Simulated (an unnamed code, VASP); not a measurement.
Li2Pt in VASP and in the unnamed code

```
Li Pt
1.0
     4.19991    0.00000    0.00000
    -2.09995    3.63723    0.00000
     0.00000    0.00000    2.66984
Li Pt
2 1
Direct
  0.33333 0.66667 0.50000
  0.66667 0.33333 0.50000
  0.00000 0.00000 0.00000
```

Change from the starting cell: volume scaled by 1.01, PAW files.

Alike in both runs: task electric field gradients; functional LDA; k mesh 9 × 9 × 12; occupations fermi-dirac, width 0.03 eV; no spin polarisation.

|  | VASP | unnamed code |
| --- | --- | --- |
| version | VASP 6.6.1 | unnamed code |
| potentials or method | VASP PAW LDA potentials, release 64 (Li_sv, Pt) | PAW with the unnamed code's default frozen-core files, scalar-relativistic |
| plane-wave cutoff (eV) | 520 | 420 |
| valence electrons in the cell | 16 | 24 |

VASP gave:

* Vzz of the field gradient on the site that differs most (V/Å²): -304.3

Question: What did the unnamed code give for the same quantities?

Answer: Vzz of the field gradient on the site that differs most (V/Å²): -228.8.

The two sets of potentials don't hold the same shells in valence. The unnamed code warned: «gradients_without_spin_orbit».

 Spin-orbit coupling is left out, which matters for the levels of Pt.

How long it took:

- unnamed code: 4.4 s of wall time on 1 thread of an Arm Neoverse V1, started by `dft run input.yaml --threads 1 --pin off --max-ram 4096MiB --backend cpu --events-out ev --progress --plain --runs-dir out`.

Each run was timed once on a shared host, so it is rough. A time includes anything else that the run computed. The unnamed code was a development build.
